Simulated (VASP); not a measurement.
# MgAl2C2 (P-3m1): formation energy of the defect C_i (12-fold void)

Wanted: what the defect C_i (12-fold void) costs in MgAl2C2 (P-3m1) and how the lattice relaxes round it. The start is a computed cell from the Materials Project.

Main program and level: VASP 6.6.1; PBEsol; plane waves and PAW (Mg, Al, C), in the first sound run; inputs show where later runs differ.

Report form: the programs' logs are mostly left out.

## (1) The host crystal

Symmetry: P-3m1, No. 164, trigonal system. Conventional cell: a = 3.391 Å, b = 3.391 Å, c = 5.824 Å, α = 90.00°, β = 90.00°, γ = 120.00°. Mg has 6 C at 2.51 Å nearest. Nearest to Al lie 4 C at 2.01 to 2.21 Å. Nearest to C lie 4 Al at 2.01 to 2.21 Å and 3 Mg at 2.51 Å. Farther neighbours are not listed.

## (2) The host at zero pressure

First cell and atoms are relaxed at a raised cutoff, so that later runs start from this functional's own cell.

The input, INCAR:

```
SYSTEM = MgAl2C2
PREC = Accurate
ENCUT = 520
EDIFF = 1E-06
NELM = 120
ISMEAR = 0
SIGMA = 0.05
LREAL = .FALSE.
ALGO = Normal
GGA = PS
NBANDS = 14
LORBIT = 11
LWAVE = .FALSE.
LCHARG = .FALSE.
IBRION = 2
NSW = 40
ISIF = 3
EDIFFG = -0.02
POTIM = 0.4
```

The input, POSCAR:

```
MgAl2C2
1.0
    3.3906462000      0.0000000000      0.0000000000
   -1.6953231000      2.9363857000      0.0000000000
    0.0000000000      0.0000000000      5.8237160000
Mg Al C
1 2 2
Direct
    0.0000000000      0.0000000000      0.0000000000
    0.6666666700      0.3333333300      0.3500090000
    0.3333333300      0.6666666700      0.6499910000
    0.3333333300      0.6666666700      0.2700800000
    0.6666666700      0.3333333300      0.7299200000
```

The input, KPOINTS:

```
Automatic mesh
0
Gamma
6 6 3
0 0 0
```

PAW data sets: Mg, Al and C (PBE family, release 64).

On the command line:

```sh
export OMP_NUM_THREADS=8
mpirun -np 1 vasp_std
```

It took 21 s on 1 × NVIDIA H100 80GB HBM3, 81559 MiB with 1 MPI rank of AMD EPYC 7R13 (Zen 3), shared host; peak memory 1.7 GiB.

The gap is read on the k-mesh alone, so it is an upper bound where the band edges lie off the mesh. The PAW data sets were made with PBE, which is usual practice but a small mismatch for other functionals. The run keeps the 12 symmetry operations of its start, so it cannot find a distortion of lower symmetry.

Relaxation path:

```csv
step,energy less that of the first step (eV),largest force (eV/Å),pressure (GPa),volume (Å³)
1,0.0000,0.0326,-2.40,57.98
2,-0.0067,0.0796,0.64,56.82
3,-0.0071,0.0568,0.00,57.05
4,-0.0077,0.0339,0.00,57.01
5,-0.0078,0.0191,0.00,56.96
```

```csv
"conventional cell, symmetrised",before,after,change
a (Å),3.391,3.377,-0.4 %
b (Å),3.391,3.377,-0.4 %
c (Å),5.824,5.769,-0.9 %
volume (Å³/atom),11.60,11.39,-1.8 %
```

Final coordinates:

```xyz
5
Lattice="3.3765 0.0000 0.0000 -1.6883 2.9241 0.0000 0.0000 0.0000 5.7693" Properties=species:S:1:pos:R:3 pbc="T T T"
Mg    0.0000    0.0000    0.0000
Al    1.6883    0.9747    2.0208
Al    0.0000    1.9494    3.7485
C     0.0000    1.9494    1.5553
C     1.6883    0.9747    4.2140
```

A gap read on the k-mesh alone can miss the band edges.

This step gave:

```yaml
electronic_cycles: 35
electrons: 16
free_energy_toten: -29.60 eV
fermi_energy: 6.985 eV
metallic: no
gap_on_the_k_mesh: 1.724 eV
least_direct_gap_on_the_k_mesh: 2.970 eV
```

The run ended after 5 ionic steps, 0.008 eV below its first step, once forces and stress met EDIFFG = -0.02.

## (3) Screening in the host

Charged cells interact with their images through the host's screening, so the correction needs its dielectric constant.

The input, INCAR:

```
SYSTEM = MgAl2C2
PREC = Accurate
ENCUT = 400
EDIFF = 1E-08
NELM = 120
ISMEAR = 0
SIGMA = 0.05
LREAL = .FALSE.
ALGO = Normal
GGA = PS
NBANDS = 14
LWAVE = .FALSE.
LCHARG = .FALSE.
LEPSILON = .TRUE.
IBRION = 8
NSW = 1
```

The input, POSCAR:

```
MgAl2C2
1.0
    3.3765110505      0.0000000000      0.0000000000
   -1.6882555253      2.9241443020      0.0000000000
    0.0000000000      0.0000000000      5.7693139712
Mg Al C
1 2 2
Direct
    0.0000000000      0.0000000000      0.0000000000
    0.6666666700      0.3333333300      0.3502677161
    0.3333333300      0.6666666700      0.6497322839
    0.3333333300      0.6666666700      0.2695846397
    0.6666666700      0.3333333300      0.7304153603
```

The input, KPOINTS:

```
Automatic mesh
0
Gamma
8 8 4
0 0 0
```

Run time: 4.9 min. Hardware: 1 × NVIDIA H100 80GB HBM3, 81559 MiB with 1 MPI rank; peak memory 1.9 GiB.

Energies printed during the response cycles are not total energies of the cell.

Numbers from this step:

| Quantity | Value |
| --- | --- |
| pressure of the cell | -0.7716 GPa |
| largest force of the cell | 0.02791 eV/Å |
| Fermi energy | 6.993 eV |
| gap on the k-mesh | 1.762 eV |
| least direct gap on the k-mesh | 2.926 eV |

Electronic dielectric tensor with local fields:

```
7.74 0.00 0.00
0.00 7.74 0.00
0.00 0.00 8.75
```

Ionic part of the static dielectric tensor:

```
 8.53  0.00  0.00
 0.00  8.53  0.00
 0.00  0.00 22.03
```

Born effective charge (e), principal values of the symmetric part by kind of site:

```csv
atom,atoms with these values,low,middle,high,mean
Mg1,1,2.02,2.02,2.79,2.28
Al2,2,1.96,2.26,2.26,2.16
C4,2,-3.36,-3.27,-3.27,-3.30
```

In full for Mg1:

```
2.02 0.00 0.00
0.00 2.02 0.00
0.00 0.00 2.79
```

Lines of the infrared spectrum (strongest = 100):

```csv
position (cm⁻¹),lines merged,"squared mode dipole, relative"
219,2,11
288,1,46
305,2,0.0
385,1,0.0
486,1,14
566,1,0.0
647,2,0.0
651,2,100
```

The electrons screen with a mean of 8.08 and the ions add 13.03; the sum enters the correction.

## (4) The supercell without the defect

System of this step: MgAl2C2 (P-3m1). The cell holds 90 atoms: 18 Mg, 36 Al and 36 C. Its edges and angles: a = 10.130 Å, b = 10.130 Å, c = 11.539 Å, α = 90.0°, β = 90.0°, γ = 120.0°. It derives from MgAl2C2 (MgAl2C2 (P-3m1)).

The same cell, mesh and cutoff without the defect give the energy to subtract and, in a gapped host, the band edges to count from, so that most errors cancel.

The input, INCAR:

```
SYSTEM = MgAl2C2
PREC = Normal
ENCUT = 400
EDIFF = 1E-05
NELM = 120
ISMEAR = 0
SIGMA = 0.05
LREAL = Auto
ALGO = Fast
GGA = PS
LORBIT = 11
LWAVE = .FALSE.
LCHARG = .FALSE.
```

The input, POSCAR:

```
MgAl2C2
1.0
   10.1295331515      0.0000000000      0.0000000000
   -5.0647665759      8.7724329060      0.0000000000
    0.0000000000      0.0000000000     11.5386279424
Mg Al C
18 36 36
Direct
    0.0000000000      0.0000000000      0.0000000000
    0.0000000000      0.0000000000      0.5000000000
    0.0000000000      0.3333333333      0.0000000000
    0.0000000000      0.3333333333      0.5000000000
    0.0000000000      0.6666666667      0.0000000000
    0.0000000000      0.6666666667      0.5000000000
    0.3333333333      0.0000000000      0.0000000000
    0.3333333333      0.0000000000      0.5000000000
    0.3333333333      0.3333333333      0.0000000000
    0.3333333333      0.3333333333      0.5000000000
    0.3333333333      0.6666666667      0.0000000000
    0.3333333333      0.6666666667      0.5000000000
    0.6666666667      0.0000000000      0.0000000000
    0.6666666667      0.0000000000      0.5000000000
    0.6666666667      0.3333333333      0.0000000000
    0.6666666667      0.3333333333      0.5000000000
    0.6666666667      0.6666666667      0.0000000000
    0.6666666667      0.6666666667      0.5000000000
    0.2222222233      0.1111111100      0.1751338581
    0.2222222233      0.1111111100      0.6751338580
    0.2222222233      0.4444444433      0.1751338581
    0.2222222233      0.4444444433      0.6751338580
    0.2222222233      0.7777777767      0.1751338581
    0.2222222233      0.7777777767      0.6751338580
    0.5555555567      0.1111111100      0.1751338581
    0.5555555567      0.1111111100      0.6751338580
    0.5555555567      0.4444444433      0.1751338581
    0.5555555567      0.4444444433      0.6751338580
    0.5555555567      0.7777777767      0.1751338581
    0.5555555567      0.7777777767      0.6751338580
    0.8888888900      0.1111111100      0.1751338581
    0.8888888900      0.1111111100      0.6751338580
    0.8888888900      0.4444444433      0.1751338581
    0.8888888900      0.4444444433      0.6751338580
    0.8888888900      0.7777777767      0.1751338581
    0.8888888900      0.7777777767      0.6751338580
    0.1111111100      0.2222222233      0.3248661420
    0.1111111100      0.2222222233      0.8248661420
    0.1111111100      0.5555555567      0.3248661420
    0.1111111100      0.5555555567      0.8248661420
    0.1111111100      0.8888888900      0.3248661420
    0.1111111100      0.8888888900      0.8248661420
    0.4444444433      0.2222222233      0.3248661420
    0.4444444433      0.2222222233      0.8248661420
    0.4444444433      0.5555555567      0.3248661420
    0.4444444433      0.5555555567      0.8248661420
    0.4444444433      0.8888888900      0.3248661420
    0.4444444433      0.8888888900      0.8248661420
    0.7777777767      0.2222222233      0.3248661420
    0.7777777767      0.2222222233      0.8248661420
    0.7777777767      0.5555555567      0.3248661420
    0.7777777767      0.5555555567      0.8248661420
    0.7777777767      0.8888888900      0.3248661420
    0.7777777767      0.8888888900      0.8248661420
    0.1111111100      0.2222222233      0.1347923198
    0.1111111100      0.2222222233      0.6347923199
    0.1111111100      0.5555555567      0.1347923198
    0.1111111100      0.5555555567      0.6347923199
    0.1111111100      0.8888888900      0.1347923198
    0.1111111100      0.8888888900      0.6347923199
    0.4444444433      0.2222222233      0.1347923198
    0.4444444433      0.2222222233      0.6347923199
    0.4444444433      0.5555555567      0.1347923198
    0.4444444433      0.5555555567      0.6347923199
    0.4444444433      0.8888888900      0.1347923198
    0.4444444433      0.8888888900      0.6347923199
    0.7777777767      0.2222222233      0.1347923198
    0.7777777767      0.2222222233      0.6347923199
    0.7777777767      0.5555555567      0.1347923198
    0.7777777767      0.5555555567      0.6347923199
    0.7777777767      0.8888888900      0.1347923198
    0.7777777767      0.8888888900      0.6347923199
    0.2222222233      0.1111111100      0.3652076802
    0.2222222233      0.1111111100      0.8652076802
    0.2222222233      0.4444444433      0.3652076802
    0.2222222233      0.4444444433      0.8652076802
    0.2222222233      0.7777777767      0.3652076802
    0.2222222233      0.7777777767      0.8652076802
    0.5555555567      0.1111111100      0.3652076802
    0.5555555567      0.1111111100      0.8652076802
    0.5555555567      0.4444444433      0.3652076802
    0.5555555567      0.4444444433      0.8652076802
    0.5555555567      0.7777777767      0.3652076802
    0.5555555567      0.7777777767      0.8652076802
    0.8888888900      0.1111111100      0.3652076802
    0.8888888900      0.1111111100      0.8652076802
    0.8888888900      0.4444444433      0.3652076802
    0.8888888900      0.4444444433      0.8652076802
    0.8888888900      0.7777777767      0.3652076802
    0.8888888900      0.7777777767      0.8652076802
```

The input, KPOINTS:

```
Automatic mesh
0
Gamma
2 2 1
0 0 0
```

Wall time 29 s (1 × NVIDIA H100 80GB HBM3, 81559 MiB with 1 MPI rank); peak memory 1.9 GiB.

This step gave:

* electronic cycles: 17
* electrons: 288
* free energy (TOTEN): -533.2407 eV
* Fermi energy: 6.984 eV
* gap on the k-mesh: 1.858 eV

No direct gap is given, since this cell folds other wave vectors onto the zone centre.

The perfect cell has a gap of 1.86 eV on this mesh, with its valence-band top at 6.696 eV, and charged states follow.

## (5) Reference C

This step: PBEsol; plane waves and PAW (C) (VASP 6.6.1).

System of this step: C. The structure is cubic, space group Fd-3m (No. 227). Conventional cell: a = 3.570 Å, b = 3.570 Å, c = 3.570 Å, α = 90.00°, β = 90.00°, γ = 90.00°. C has 4 C at 1.55 Å nearest.

The reference for C is its crystal, relaxed at the cutoff of the large cell.

The input, INCAR:

```
SYSTEM = C
PREC = Normal
ENCUT = 400
EDIFF = 1E-05
NELM = 120
ISMEAR = 0
SIGMA = 0.1
LREAL = Auto
ALGO = Fast
GGA = PS
NBANDS = 10
LORBIT = 11
LWAVE = .FALSE.
LCHARG = .FALSE.
IBRION = 2
NSW = 25
ISIF = 3
EDIFFG = -0.02
POTIM = 0.4
```

The input, POSCAR:

```
C
1.0
    0.0000000000      1.7850000000      1.7850000000
    1.7850000000      0.0000000000      1.7850000000
    1.7850000000      1.7850000000      0.0000000000
C
2
Direct
    0.0000000000      0.0000000000      0.0000000000
    0.2500000000      0.2500000000      0.2500000000
```

The input, KPOINTS:

```
Automatic mesh
0
Gamma
13 13 13
0 0 0
```

Potentials, in the order of the species: C (PBE family, release 64).

Wall time 33 s (1 × NVIDIA H100 80GB HBM3, 81559 MiB with 1 MPI rank); peak memory 1.7 GiB.

The run keeps the 48 symmetry operations of its start, so it cannot find a distortion of lower symmetry.

Relaxation path:

```csv
step,energy less that of the first step (eV),largest force (eV/Å),pressure (GPa),volume (Å³)
1,0.0000,0.0000,-9.41,11.37
2,-0.0007,0.0000,9.66,10.94
3,-0.0068,0.0000,-0.03,11.15
```

```csv
"conventional cell, symmetrised",before,after,change
a (Å),3.570,3.546,-0.7 %
b (Å),3.570,3.546,-0.7 %
c (Å),3.570,3.546,-0.7 %
volume (Å³/atom),5.69,5.57,-2.0 %
```

The relaxed structure:

```xyz
2
Lattice="0.0000 1.7730 1.7730 1.7730 0.0000 1.7730 1.7730 1.7730 0.0000" Properties=species:S:1:pos:R:3 pbc="T T T"
C     0.0000    0.0000    0.0000
C     0.8865    0.8865    0.8865
```

Numbers from this step:

```
electronic cycles              : 18
electrons                      : 8
free energy (TOTEN)            : -19.26 eV
Fermi energy                   : 10.47 eV
gap on the k-mesh              : 4.030 eV
least direct gap on the k-mesh : 5.583 eV
```

The run ended after 3 ionic steps, 0.007 eV below its first step, once forces and stress met EDIFFG = -0.02.

Energy at zero smearing: -19.26447 eV.

## (6) The defect cell, charge 0

This step: PBEsol; plane waves and PAW (Mg, Al, C) (VASP 6.6.1).

System of this step: C_i (12-fold void). The cell holds 91 atoms: 18 Mg, 36 Al and 37 C. Cell: a = 10.130 Å, b = 10.130 Å, c = 11.539 Å, α = 90.0°, β = 90.0°, γ = 120.0°. It derives from MgAl2C2 (MgAl2C2 (P-3m1)). Nearest the centre at fractional (0.667, 0.667, 0.250): C91 at 0.09 Å, Al48 at 2.13 Å, Al51 at 2.14 Å, Al35 at 2.15 Å, Al36 at 2.16 Å, Al39 at 2.16 Å, Al52 at 2.20 Å, C72 at 2.33 Å.

Atoms within 3.3 Å of the defect's centre start slightly displaced, with symmetry off, so that a distortion can develop. The atoms relax at the host's fixed cell.

The input, INCAR:

```
SYSTEM = Mg18Al36C37
PREC = Normal
ENCUT = 400
EDIFF = 1E-05
NELM = 120
ISMEAR = 0
SIGMA = 0.05
LREAL = Auto
ALGO = Fast
GGA = PS
LORBIT = 11
LWAVE = True
LCHARG = .TRUE.
IBRION = 2
NSW = 50
ISIF = 2
EDIFFG = -0.03
POTIM = 0.4
MAXMIX = 40
ISYM = 0
```

The input, POSCAR:

```
Mg18Al36C37
1.0
   10.1295331515      0.0000000000      0.0000000000
   -5.0647665759      8.7724329060      0.0000000000
    0.0000000000      0.0000000000     11.5386279424
Mg Al C
18 36 37
Direct
    0.0000000000      0.0000000000      0.0000000000
    0.0000000000      0.0000000000      0.5000000000
[... 2 atom lines left out ...]
    0.0000000000      0.6666666700      0.0000000000
    0.0000000000      0.6666666700      0.5000000000
[... 2 atom lines left out ...]
    0.3333333300      0.3333333300      0.0000000000
    0.3333333300      0.3333333300      0.5000000000
    0.3333333300      0.6666666700      0.0000000000
    0.3333333300      0.6666666700      0.5000000000
    0.6666666700      0.0000000000      0.0000000000
    0.6666666700      0.0000000000      0.5000000000
    0.6666666700      0.3333333300      0.0000000000
    0.6666666700      0.3333333300      0.5000000000
    0.6699165900      0.6654845300      0.0022218900
    0.6680505200      0.6643833100      0.5004244300
[... 4 atom lines left out ...]
    0.2222222200      0.4444444400      0.1751338600
[... 4 atom lines left out ...]
    0.1111111100      0.8888888900      0.3248661400
[... 3 atom lines left out ...]
    0.4444444400      0.2222222200      0.3248661400
[... 2 atom lines left out ...]
    0.5510990600      0.4439826200      0.1731331500
    0.4406727300      0.5564394100      0.3233879300
[... 2 atom lines left out ...]
    0.5540235600      0.7777383400      0.1712719400
    0.4444444400      0.8888888900      0.3248661400
[... 2 atom lines left out ...]
    0.8888888900      0.1111111100      0.1751338600
[... 3 atom lines left out ...]
    0.8888888900      0.4444444400      0.1751338600
    0.7767968300      0.5536363700      0.3226103700
[... 2 atom lines left out ...]
    0.8904513100      0.7837989100      0.1756518200
    0.7810108200      0.8976176800      0.3240225300
[... 7 atom lines left out ...]
    0.2222222200      0.4444444400      0.3652076800
[... 2 atom lines left out ...]
    0.1111111100      0.8888888900      0.1347923200
[... 3 atom lines left out ...]
    0.4444444400      0.2222222200      0.1347923200
[... 3 atom lines left out ...]
    0.4396111100      0.5519887000      0.1354901900
    0.5588790900      0.4489669900      0.3651715000
    0.4444444400      0.5555555600      0.6347923200
    0.5555555600      0.4444444400      0.8652076800
    0.4444444400      0.8888888900      0.1347923200
    0.5535820600      0.7769701700      0.3699304500
[... 1 atom line left out ...]
    0.5555555600      0.7777777800      0.8652076800
[... 1 atom line left out ...]
    0.8888888900      0.1111111100      0.3652076800
[... 2 atom lines left out ...]
    0.7867260100      0.5552910500      0.1295490800
    0.8888888900      0.4444444400      0.3652076800
    0.7777777800      0.5555555600      0.6347923200
[... 1 atom line left out ...]
    0.7745062000      0.8895793800      0.1346913500
    0.8904710500      0.7746259700      0.3672999100
    0.7777777800      0.8888888900      0.6347923200
    0.8888888900      0.7777777800      0.8652076800
    0.6766091300      0.6702278500      0.2479683300
```

The input, KPOINTS:

```
Automatic mesh
0
Gamma
2 2 1
0 0 0
```

Potentials, in the order of the species: Mg, Al and C (PBE family, release 64).

The job ended after 13 min (1 × NVIDIA H100 80GB HBM3, 81559 MiB with 1 MPI rank; peak memory 2.1 GiB).

Relaxation path (22 of 50):

```csv
step,energy less that of the first step (eV),largest force (eV/Å)
1,0.0000,1.8216
3,-0.4324,0.7458
6,-0.6239,0.2901
8,-0.6943,0.4533
10,-0.6259,0.8962
13,-0.8875,0.3352
15,-0.9537,0.4003
17,-1.0077,0.6861
20,-1.0066,1.1871
22,-1.2116,1.0916
24,-1.1357,2.1732
27,-1.3746,0.5903
29,-1.3110,3.0360
31,-1.6011,0.6473
34,-1.7661,0.6234
36,-1.8188,0.5172
38,-1.8636,0.4492
41,-1.9617,0.5800
43,-2.1159,0.8831
45,-2.2609,1.5985
48,-2.3256,1.6966
50,-2.5602,1.0547
```

The atoms that moved most (Å):

```csv
atom,dx,dy,dz,length
C91,-0.149,1.083,-0.895,1.413
C87,0.208,0.183,-0.499,0.571
Al39,-0.254,-0.107,0.187,0.333
Al52,-0.058,-0.261,0.098,0.285
Al51,0.188,-0.113,-0.016,0.220
C80,-0.032,-0.153,-0.102,0.187
Mg14,0.149,-0.085,0.028,0.174
Al35,0.045,0.166,0.007,0.172
```

The run used up its steps with a largest force of 1.05 eV/Å at its last finished step, so it is continued.

(Continued in part 2 of 3.)

[Lines on the potential files, build, host, timing and source positions are cut from VASP's logs without a mark.]

[Logs are printed without paths, hosts, clocks, repeated set-up lines and the standing remarks that a program may print on its own settings, such as how far it seeks lower states.]

[Hosts, paths, dates, database ids (printed as entryN), source tags and the programs' standing remarks are cut or masked in the printed files.]

[Runs that stopped without an error message from VASP are left out.]

[In band tables of VASP the shares of atoms and orbitals are scaled to a sum of 1 inside the atoms' spheres.]
